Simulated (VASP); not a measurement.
These are RPBE GGA, VASP's PBE PAW potentials (set 64) (plane waves; VASP) values and carry that method's errors. For the first row: Numerical set-up: 520 eV cut-off, 15×15×8 Γ-centred mesh, first-order Methfessel-Paxton smearing of 0.10 eV, potentials Zn.

```csv
system,energy (eV/atom)
Zn (hcp),-0.7471
Zn atom,-0.0114
```

The atom is in a large box without symmetry, in its closed-shell singlet ground state; no zero-point energy is added.

The cohesive energy of Zn is the free atom's energy less the crystal's energy per atom: -0.0114 − (-0.7471) = 0.736 eV/atom. Measured: 1.380 eV/atom at 0 K (as given by Subrata Jana et al., The Journal of Chemical Physics (2018), arXiv:1807.00350; finite-temperature (and zero-point) corrections as in the cited sets).

The crystal is elemental Zn in the hcp structure.
